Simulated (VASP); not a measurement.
# Relaxed cell of BiTeBr: a test of cutoff and mesh, part 2 of 2

How far does the relaxed cell of BiTeBr depend on cutoff and k mesh? The starting structure is a computed structure from the Materials Project. The first relaxation on each setting starts from this cell expanded by 3 % in volume.

VASP 6.6.1.

Results so far: reference 34.31 Å³ an atom; a cutoff of 240 eV 33.60 Å³ an atom; a 3×3×2 mesh 35.68 Å³ an atom.

## (5) Relaxation with a cutoff of 600 eV

Level of this step: PBEsol; plane waves and PAW (Bi_d, Te, Br) (VASP).

Against step 2 the input has ENCUT = 600. This run starts from the cell of an earlier relaxation, which isn't shown; the restart sets up the plane waves anew.

File INCAR:

```
SYSTEM = BiTeBr
PREC = Accurate
ENCUT = 600
EDIFF = 1E-06
NELM = 100
ISMEAR = 0
SIGMA = 0.03
LREAL = .FALSE.
ALGO = Normal
GGA = PS
NBANDS = 20
LORBIT = 11
LWAVE = .FALSE.
LCHARG = .FALSE.
KPAR = 2
IBRION = 2
NSW = 50
ISIF = 3
EDIFFG = -0.004
```

File POSCAR:

```
BiTeBr
1.0
    4.2635366912      0.0000000000      0.0000000000
   -2.1317683456      3.6923310846      0.0000000000
    0.0000000000      0.0000000000      6.5451647653
Bi Te Br
1 1 1
Direct
    0.0000000000      0.0000000000      0.0058289280
    0.3333333333      0.6666666667      0.2719631463
    0.6666666667      0.3333333333      0.7222079256
```

File KPOINTS:

```
Automatic mesh
0
Gamma
6 6 4
0 0 0
```

Potentials, in the order of the species: Bi_d, Te and Br (PBE family, release 64).

On the command line:

```sh
$ mpirun -np 2 vasp_std
```

The log of the run:

```text
[... set-up lines as in an earlier step ...]
 entering main loop
       N       E                     dE             d eps       ncg     rms          rms(c)
DAV:   1     0.240391958158E+03    0.24039E+03   -0.13683E+04   960   0.145E+03
DAV:   2     0.121863054983E+02   -0.22821E+03   -0.21935E+03  1112   0.345E+02
DAV:   3    -0.105408321218E+02   -0.22727E+02   -0.21761E+02  1204   0.113E+02
DAV:   4    -0.113286981797E+02   -0.78787E+00   -0.78669E+00  1112   0.226E+01
[...]
DAV:  10    -0.110856872288E+02    0.28981E-05   -0.18999E-04  1292   0.825E-02    0.576E-02
DAV:  11    -0.110857132970E+02   -0.26068E-04   -0.72374E-05  1100   0.437E-02    0.192E-02
DAV:  12    -0.110857127884E+02    0.50860E-06   -0.48161E-06  1124   0.147E-02
   1 F= -.11085713E+02 E0= -.11085713E+02  d E =-.110857E+02
[...]
N       E                     dE             d eps       ncg     rms          rms(c)
DAV:   1    -0.110857251329E+02   -0.11836E-04   -0.79329E-04  1308   0.227E-01    0.181E-02
DAV:   2    -0.110857172532E+02    0.78798E-05   -0.25388E-05  1180   0.535E-02    0.749E-03
DAV:   3    -0.110857155084E+02    0.17447E-05   -0.80157E-06  1096   0.287E-02    0.280E-03
DAV:   4    -0.110857153392E+02    0.16928E-06   -0.38859E-07   604   0.523E-03
   2 F= -.11085715E+02 E0= -.11085715E+02  d E =-.255079E-05
 trial-energy change:   -0.000003  1 .order   -0.000003   -0.000003   -0.000002
 step:   3.3903(harm=  3.3903)  dis= 0.00085  next Energy=   -11.085719 (dE=-0.574E-05)
 reached required accuracy - stopping structural energy minimisation
```

Wall time 52 s (2 MPI ranks of AMD EPYC 7R43, shared host); peak memory 0.53 GiB; 1.7 min of CPU time.

Parts of OUTCAR (step 5):

```text
  Total        0.0087196      0.0087196     -0.0003366     -0.0000000     -0.0000000      0.0000000
  in kB        0.1355590      0.1355590     -0.0052335     -0.0000000     -0.0000000      0.0000000
  external PRESSURE =       0.0886282 kB  Pullay stress =       0.0000000 kB

 POSITION                                       TOTAL-FORCE (eV/Angst)
 -----------------------------------------------------------------------------------
      0.00000      0.00000      0.03840         0.000000     -0.000000      0.001419
     -0.00000      2.46181      1.77993        -0.000000     -0.000000     -0.000499
      2.13199      1.23091      4.72675         0.000000      0.000000     -0.000920
 -----------------------------------------------------------------------------------
    total drift:                               -0.000000     -0.000000     -0.001503

  FREE ENERGIE OF THE ION-ELECTRON SYSTEM (eV)
  ---------------------------------------------------
  free  energy   TOTEN  =       -11.0857153392 eV

  energy  without entropy=      -11.0857153392  energy(sigma->0) =      -11.08571534

[... 2 parts as in an earlier step ...]

[... 2 further parts left out ...]
[key lines of the parts left out:]
E-fermi :   3.7922
```

With a cutoff of 600 eV the cell ends at 34.352 Å³ an atom, +0.11 % from the reference; the bulk modulus is 16.4 GPa against 16.5 GPa.

## (6) Relaxation with an 8×8×4 mesh

Against step 2 the input has an 8×8×4 mesh. This run starts from the cell of an earlier relaxation, which isn't shown; the restart sets up the plane waves anew.

Changes to INCAR since step 5:

```diff
@@ -2,3 +2,3 @@
 PREC = Accurate
-ENCUT = 600
+ENCUT = 450
 EDIFF = 1E-06
```

File POSCAR:

```
BiTeBr
1.0
    4.2617207719      0.0000000000      0.0000000000
   -2.1308603860      3.6907584523      0.0000000000
    0.0000000000      0.0000000000      6.5653839221
Bi Te Br
1 1 1
Direct
    0.0000000000      0.0000000000      0.0056780001
    0.3333333333      0.6666666667      0.2712949467
    0.6666666667      0.3333333333      0.7230270532
```

File KPOINTS:

```
Automatic mesh
0
Gamma
8 8 4
0 0 0
```

On the command line:

```sh
$ mpirun -np 2 vasp_std
```

The log of the run:

```text
[... set-up lines as in an earlier step ...]
 entering main loop
       N       E                     dE             d eps       ncg     rms          rms(c)
DAV:   1     0.219352545636E+03    0.21935E+03   -0.11862E+04  1400   0.118E+03
DAV:   2     0.855190467254E+01   -0.21080E+03   -0.20346E+03  1636   0.307E+02
DAV:   3    -0.107658414909E+02   -0.19318E+02   -0.19029E+02  1716   0.104E+02
DAV:   4    -0.113349416653E+02   -0.56910E+00   -0.56840E+00  1608   0.208E+01
[...]
DAV:  10    -0.110868186249E+02    0.62932E-05   -0.20197E-04  1952   0.837E-02    0.566E-02
DAV:  11    -0.110868445136E+02   -0.25889E-04   -0.71546E-05  1616   0.429E-02    0.187E-02
DAV:  12    -0.110868442424E+02    0.27127E-06   -0.50326E-06  1636   0.147E-02
   1 F= -.11086844E+02 E0= -.11086844E+02  d E =-.110868E+02
[...]
reached required accuracy - stopping structural energy minimisation
```

Elapsed: 21 s, on 2 MPI ranks; peak memory 0.41 GiB.

OUTCAR, selected parts (step 6):

```text
  Total       -0.0045173     -0.0045173     -0.0093664      0.0000000     -0.0000000     -0.0000000
  in kB       -0.0700862     -0.0700862     -0.1453183      0.0000000     -0.0000000     -0.0000000
  external PRESSURE =      -0.0951635 kB  Pullay stress =       0.0000000 kB

 POSITION                                       TOTAL-FORCE (eV/Angst)
 -----------------------------------------------------------------------------------
      0.00000      0.00000      0.03728         0.000000      0.000000     -0.003029
     -0.00000      2.46051      1.78116        -0.000000      0.000000      0.000259
      2.13086      1.23025      4.74695         0.000000     -0.000000      0.002770
 -----------------------------------------------------------------------------------
    total drift:                               -0.000000     -0.000000     -0.000245

  FREE ENERGIE OF THE ION-ELECTRON SYSTEM (eV)
  ---------------------------------------------------
  free  energy   TOTEN  =       -11.0868442424 eV

  energy  without entropy=      -11.0868442424  energy(sigma->0) =      -11.08684424

[... 1 part as in an earlier step ...]

[... 3 further parts left out ...]
[key lines of the parts left out:]
E-fermi :   3.8528
```

With an 8×8×4 mesh the cell ends at 34.422 Å³ an atom, +0.32 % from the reference, a by -0.1 % and c by +0.5 %; the bulk modulus is 15.9 GPa against 16.5 GPa.

## (7) All runs side by side

```csv
run,volume (Å³/atom),change (%),bulk modulus (GPa),pressure left (GPa),core minutes
reference,34.314,-,16.5,-0.01,24.2
a cutoff of 240 eV,33.598,-2.08,22.1,-0.01,6.13
a 3×3×2 mesh,35.677,3.97,11.8,0.01,6.34
a cutoff of 600 eV,34.352,0.11,16.4,0.01,17.8
an 8×8×4 mesh,34.422,0.32,15.9,-0.01,10.1
```

Core minutes are wall time times ranks, summed over the relaxations behind a row (those for a bulk modulus apart), on shared hosts.

## (8) Results

```
volume of the reference                          : 34.31 Å³/atom
volume against the reference, a cutoff of 240 eV : -2.08 %
volume against the reference, a 3×3×2 mesh       : +3.97 %
volume against the reference, a cutoff of 600 eV : +0.11 %
volume against the reference, an 8×8×4 mesh      : +0.32 %
```

The volume moves most with a 3×3×2 mesh: +3.97 % against the reference (450 eV, 6×6×4 mesh). On finer settings it changes by +0.11 % with a cutoff of 600 eV and +0.32 % with an 8×8×4 mesh, not denser along every axis. The bonds form layers, and no dispersion term is on, so the spacing between them is unreliable throughout. A cell that shrinks at the lower cutoff is the usual mark of Pulay stress, the error that a plane-wave basis makes when it is kept while the volume changes. The bulk modulus is more sensitive: it changes by +34.2 % with a cutoff of 240 eV. Further runs on this material are not shown.

[Lines on the potential files, build, host, timing and source positions are cut from VASP's logs without a mark.]

[Logs are printed without paths, hosts, clocks, repeated set-up lines and the standing remarks that a program may print on its own settings, such as how far it seeks lower states.]

[Hosts, paths, dates, database ids (printed as entryN), source tags and the programs' standing remarks are cut or masked in the printed files.]
